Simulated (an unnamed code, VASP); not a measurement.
# SrTeO3 (SrTeO3 (P2_1/c)): VASP beside the unnamed code, part 2 of 2

One calculation is typed for both programs; each brings its own data sets and cutoff. How far apart do they land?  The structure shown is the end of the VASP relaxation below.

VASP 6.6.1 and the unnamed code.

So far: Starting point; VASP: relaxation, r2SCAN.

## 3. The unnamed code: single point, r2SCAN

Level of this step: the unnamed code beside VASP: Kohn-Sham DFT, plane waves, r2SCAN (unnamed code).

The unnamed code runs on its default PAW (the set named soft_2) files.

The same cell, functional, mesh and smearing now go to the unnamed code, which takes its cutoff from its data sets.

File input.yaml:

```yaml
crystal:
  lattice:
    - [6.7935014, 0.0, -0.0036839]
    - [0.0, 7.24600442, 0.0]
    - [-5.16809847, 0.0, 6.9788906]
  atoms:
    - { symbol: Sr, position: [0.86112651, 0.62908139, 0.13073769] }
    - { symbol: Sr, position: [0.13887349, 0.12908139, 0.36926231] }
    - { symbol: Sr, position: [0.13887349, 0.37091861, 0.86926231] }
    - { symbol: Sr, position: [0.86112651, 0.87091861, 0.63073769] }
    - { symbol: Te, position: [0.37342503, 0.83057451, 0.10409383] }
    - { symbol: Te, position: [0.62657497, 0.33057451, 0.39590617] }
    - { symbol: Te, position: [0.62657497, 0.16942549, 0.89590617] }
    - { symbol: Te, position: [0.37342503, 0.66942549, 0.60409383] }
    - { symbol: O, position: [0.08835192, 0.81490905, 0.47933197] }
    - { symbol: O, position: [0.91164808, 0.31490905, 0.02066803] }
    - { symbol: O, position: [0.91164808, 0.18509095, 0.52066803] }
    - { symbol: O, position: [0.08835192, 0.68509095, 0.97933197] }
    - { symbol: O, position: [0.39470353, 0.91094314, 0.31833465] }
    - { symbol: O, position: [0.60529647, 0.41094314, 0.18166535] }
    - { symbol: O, position: [0.60529647, 0.08905686, 0.68166535] }
    - { symbol: O, position: [0.39470353, 0.58905686, 0.81833465] }
    - { symbol: O, position: [0.22486497, 0.02904718, 0.93585167] }
    - { symbol: O, position: [0.77513503, 0.52904718, 0.56414833] }
    - { symbol: O, position: [0.77513503, 0.97095282, 0.06414833] }
    - { symbol: O, position: [0.22486497, 0.47095282, 0.43585167] }
hamiltonian:
  xc: r2scan
  pseudopotentials: { kind: paw }
kpoints:
  mp_grid: { grid: [3, 2, 3] }
scf:
  occupations: { method: gaussian, width: 0.05 }
  n_extra_bands: 9
output:
  forces: true
  stress: true
  eigenvalues: true
```

Started as:

```sh
$ dft run input.yaml --threads 8 --pin off --max-ram 18432MiB --backend cpu --events-out ev --progress --plain --runs-dir out
```

Numbers of over 12 decimals in the logs are rounded to 6 here.

Log:

```text
scf.n_extra_bands = 9 over 88 filled bands (N_el = 176.0): the run solves 97 bands
Engine: dft, aarch64-unknown-linux-gnu
Pseudopotentials: kind: paw
Pseudopotential: Sr, paw, valence charge 10, recommended cutoff 500 eV (meta_gga), Sr.paw
Pseudopotential: Te, paw, valence charge 16, recommended cutoff 500 eV (meta_gga), Te.paw
Pseudopotential: O, paw, valence charge 6, recommended cutoff 500 eV (meta_gga), O.paw
Functional definition: r2SCAN
  parameter k0 = 0.174
  parameter k1 = 0.065
  parameter a1 = 4.9479
  exchange = r2scan_x(k0 = k0, k1 = k1, a1 = a1)
  correlation = r2scan_c
Crystal: 20 atoms, lattice volume = 343.403 Å³
Basis set: ecut = 500 eV, 8743 PW (Γ), exchange–correlation on 200×216×256 points (64 copies of the dense FFT grid, shifted against one another)
Bands: 97, of which v1, the nominal top of the filled ones, is band 88 counted from 1 (87 counted from 0)
Symmetry: 4 space group operations
Space group: P21/c (ITA 14), of the structure as read, at distance tolerance 7.0e-5 Å
k-points: 10 of 18
Non-local potential: Sr, projectors of the file, l = 0: 3, l = 1: 2, l = 2: 2
Non-local potential: Te, projectors of the file, l = 0: 2, l = 1: 2, l = 2: 2, l = 3: 2
Non-local potential: O, projectors of the file, l = 0: 2, l = 1: 2, l = 2: 1
PAW form: soft (Blöchl's): semilocal exchange-correlation on the pseudo side does not see the compensation charge
PAW frozen core: Sr, regenerated for the run's functional (the file was generated under x = pbe(κ = 0.804, μ = 0.219515), c = pbe(β = 0.066725))
PAW frozen core: Te, regenerated for the run's functional (the file was generated under x = pbe(κ = 0.804, μ = 0.219515), c = pbe(β = 0.066725))
PAW frozen core: O, regenerated for the run's functional (the file was generated under x = pbe(κ = 0.804, μ = 0.219515), c = pbe(β = 0.066725))
PAW one-centre angular grid: Sr, 302 points (default); XC on 160 Gauss nodes
PAW one-centre angular grid: Te, 590 points (default); XC on 160 Gauss nodes
PAW one-centre angular grid: O, 302 points (default); XC on 160 Gauss nodes
Initial density: superposition of atomic densities (neutral atoms: chi_scale 0, normalization atom), corrected by the library's trained network
Initial wavefunctions: pseudopotential atomic-orbital guess
Functional: x = r2scan, c = r2scan; τ floored in thin density (d = 2e-4 eV/Å³)
SCF iter   1: F=—  HF=-49033.301217 eV  |F-HF|=—  |Δ(HF+E_count)|=         —  Δρ=7.51e-3  dr2=2.29e-1  dr2_τ=8.62e-1  ethr=1.77e-3  ⟨swp⟩=8.2  Hψ=4855  notcnv=0
preconditioner: auto → Resta (q_TF=auto, 2.441 Å⁻¹)  ε∞=3.9  [insulator: Δε(μ)=4.259 eV  Ē_g=13.367 eV  σ=0.050 eV  W_gap=1.00  n_scr=82 (ndim 8)  ℏωp=22.7 eV  f_vac=0.044  D(μ)=0.00/eV (n_scr^D=0)  ε∞_Penn≈3.9]
SCF iter   2: F=—  HF=-49033.702064 eV  |F-HF|=—  |Δ(HF+E_count)|=   4.01e-1  Δρ=4.40e-3  dr2=3.66e-2  dr2_τ=6.16e-3  ethr=1.30e-4  ⟨swp⟩=3.0  Hψ=1942  notcnv=0  defer=29
SCF iter   3: F=—  HF=-49033.699360 eV  |F-HF|=—  |Δ(HF+E_count)|=   2.70e-3  Δρ=1.46e-3  dr2=5.57e-3  dr2_τ=5.89e-4  ethr=2.08e-5  ⟨swp⟩=2.4  Hψ=1510  notcnv=0  defer=29
SCF iter   4: F=—  HF=-49033.699231 eV  |F-HF|=—  |Δ(HF+E_count)|=   1.29e-4  Δρ=4.95e-4  dr2=6.60e-4  dr2_τ=1.13e-4  ethr=3.17e-6  ⟨swp⟩=2.0  Hψ=1504  notcnv=0  defer=29
SCF iter   5: F=—  HF=-49033.699217 eV  |F-HF|=—  |Δ(HF+E_count)|=   1.44e-5  Δρ=1.83e-4  dr2=8.66e-5  dr2_τ=1.28e-5  ethr=3.75e-7  ⟨swp⟩=2.0  Hψ=1537  notcnv=0  defer=29
SCF iter   6: F=—  HF=-49033.699287 eV  |F-HF|=—  |Δ(HF+E_count)|=   7.05e-5  Δρ=4.86e-5  dr2=7.77e-6  dr2_τ=6.44e-7  ethr=4.92e-8  ⟨swp⟩=2.0  Hψ=1339  notcnv=0  defer=29
SCF iter   7: F=—  HF=-49033.699293 eV  |F-HF|=—  |Δ(HF+E_count)|=   5.86e-6  Δρ=1.72e-5  dr2=9.59e-7  dr2_τ=9.62e-8  ethr=4.41e-9  ⟨swp⟩=2.0  Hψ=1601  notcnv=0  defer=29
SCF iter   8: F=—  HF=-49033.699293 eV  |F-HF|=—  |Δ(HF+E_count)|=   1.06e-7  Δρ=9.30e-6  dr2=2.86e-7  dr2_τ=3.45e-8  ethr=5.45e-10  ⟨swp⟩=2.0  Hψ=1580  notcnv=0  defer=29
SCF iter   9: F=-49033.699293 eV  HF=-49033.699293 eV  |F-HF|=1.31e-8  |Δ(HF+E_count)|=   1.19e-8  Δρ=2.51e-6  dr2=2.83e-8  dr2_τ=1.39e-9  ethr=5.68e-11  ⟨swp⟩=12.5  Hψ=5002  notcnv=0
SCF 1 converged in 9 iterations: F = -49033.699293 eV  dr2 = 2.83e-8
  greatest PAW one-centre occupation: 0.997 electrons in one spin orbital (limit 2), on the Te atom at site 7 (counted from 0), in its partial waves of l = 2
SCF converged after 9 iterations
Free energy (F): -49033.699293 eV
Harris-Foulkes:  -49033.699293 eV  (|F-HF|=1.31e-8)
Internal energy: -49033.699293 eV  (E = F + TS)
E sigma→0 (E₀):  -49033.699293 eV
Fermi energy:    8.440866 eV
--- Per-component energies (eV) ---
  E_band       = -1670.481819
  E_kinetic    = 3826.747149
  E_local      = -12597.937832  (includes V_loc(G=0)·N_el)
  E_nonlocal   = 135.298059
  E_hartree    = 5716.991554
  E_xc         = -1999.321915
  E_vxc        = -2435.142983  (∫ρ·V_xc dr)
  E_paw        = -31534.382866  (= ΣΔE_a)
  E_vpaw       = -2183.445547  (= ΣTr[D̂ρ^β])
  E_aug_tail   = 0.011866  (compensation charges beyond the density's cutoff)
  E_vtau       = 150.005296  (kinetic-family band-sum trace: ∫τ·v_τ [+ j·A + Jᵃ·Aᵃ] dr)
  E_ewald      = -12581.277293
  E_core_change = 0.171985  (= ΣΔE_core)
  E_smearing   = -0.000000  (= −TS)
  E_closure    = 0.000000  (closes the sum)
  Σ components = -49033.699293   (vs F -49033.699293, Δ=0.00e0)
--- Forces (eV/Å), atoms counted from 1 ---
  atom   1  Sr     0.01543525    -0.02306095    -0.00218293
  atom   2  Sr    -0.01543525    -0.02306095     0.00218293
  atom   3  Sr    -0.01543525     0.02306095     0.00218293
  atom   4  Sr     0.01543525     0.02306095    -0.00218293
  atom   5  Te    -0.06878855    -0.00841680     0.00659392
  atom   6  Te     0.06878855    -0.00841680    -0.00659392
  atom   7  Te     0.06878855     0.00841680    -0.00659392
  atom   8  Te    -0.06878855     0.00841680     0.00659392
  atom   9  O      0.00595394     0.02022119     0.00388668
  atom  10  O     -0.00595394     0.02022119    -0.00388668
  atom  11  O     -0.00595394    -0.02022119    -0.00388668
  atom  12  O      0.00595394    -0.02022119     0.00388668
  atom  13  O      0.01588134    -0.00643072    -0.00427752
  atom  14  O     -0.01588134    -0.00643072     0.00427752
  atom  15  O     -0.01588134     0.00643072     0.00427752
  atom  16  O      0.01588134     0.00643072    -0.00427752
  atom  17  O     -0.01423386     0.01747610    -0.01695324
  atom  18  O      0.01423386     0.01747610     0.01695324
  atom  19  O      0.01423386    -0.01747610     0.01695324
  atom  20  O     -0.01423386    -0.01747610    -0.01695324
  max |Σ_I F_I| component: 3.47e-18 eV/Å
--- Stress (GPa, compression-positive) ---
       -0.110538       0.000000      -0.037946
        0.000000      -0.166505       0.000000
       -0.037944       0.000000      -0.054304
  P = ⅓ Tr σ = -0.1104 GPa (-1.104 kbar)
--- Band table (eV; the first three rows and the last of 10) ---
  k-point 0: bands = [... 84 lower, 5.6803, 6.1247, 6.1391, 6.2217, 10.5262, 11.0227, 11.6053, 11.6150, ... 5 higher]
  k-point 1: bands = [... 84 lower, 5.7470, 5.9770, 6.0883, 6.1352, 10.9110, 11.3104, 11.4268, 11.5370, ... 5 higher]
  k-point 2: bands = [... 84 lower, 5.8762, 5.8762, 6.1894, 6.1894, 10.6844, 10.6844, 11.1517, 11.1517, ... 5 higher]
  k-point 9: bands = [... 84 lower, 5.8407, 5.8407, 6.3547, 6.3547, 10.8125, 10.8125, 11.1201, 11.1201, ... 5 higher]
```

It took 16 s on 8 threads of Arm Neoverse N1, shared host; peak memory 2.8 GiB.

The column dr2 measures how far the density is from self-consistency, as an energy; F and HF (Harris–Foulkes) agree once it is small.

The run ends at a pressure of -0.11 GPa, with forces up to 0.070 eV/Å.

## 4. Comparison

Known differences besides the PAW data sets themselves: VASP keeps PBE cores, the unnamed code makes them for the functional; the data sets hold 176 valence electrons in the unnamed code (default PAW (the set named soft_2) files) and 136 in VASP; the cutoff is 500 eV in the unnamed code and 520 eV in VASP (PREC = Normal, projectors in real space). Total energies have different zeros and are not compared.

The two programs side by side:

| quantity | unnamed code | VASP | difference |
| --- | --- | --- | --- |
| pressure (GPa) | -0.11 | 0.00 | -0.11 |
| gap on the k mesh (eV) | 4.171 | 4.148 | +0.023 |

At this near-relaxed geometry the largest component of a force difference is 63 meV/Å. The unnamed code's pressure holds a Pulay correction of 0.06 GPa; VASP's holds none.

## 5. Looking for the cause

The difference is large enough to ask for its cause, so further runs change the set-up of one program at a time, as the table lists.

| run | r.m.s. force difference (meV/Å) |
| --- | --- |
| as above | 20 |
| cores kept as stored, as VASP does | 20 |
| unnamed code's larger PAW set (cutoff 900 eV) | 19 |

Wall times of the further runs, in the table's order: the unnamed code 21 s and the unnamed code 58 s, on 8 threads of Arm Neoverse N1, shared host.

## 6. Results

```yaml
r_m_s_force_difference_single_point_r2scan: 20 meV/Å
```

What this shows: The r.m.s. force difference is 20 meV/Å (single point, r2SCAN), beyond the 12 meV/Å picked in this series as the mark of a large difference. For single point, r2SCAN: no further run halves the r.m.s. force difference; only the unnamed code's side was varied. 1 further run on this material is not shown. How closely two codes agree says nothing of how well the functional describes the real material.

[Lines on the potential files, build, host, timing and source positions are cut from VASP's logs without a mark.]

[Logs are printed without paths, hosts, clocks, repeated set-up lines and the standing remarks that a program may print on its own settings, such as how far it seeks lower states.]

[Hosts, paths, dates, database ids (printed as entryN), source tags and the programs' standing remarks are cut or masked in the printed files.]
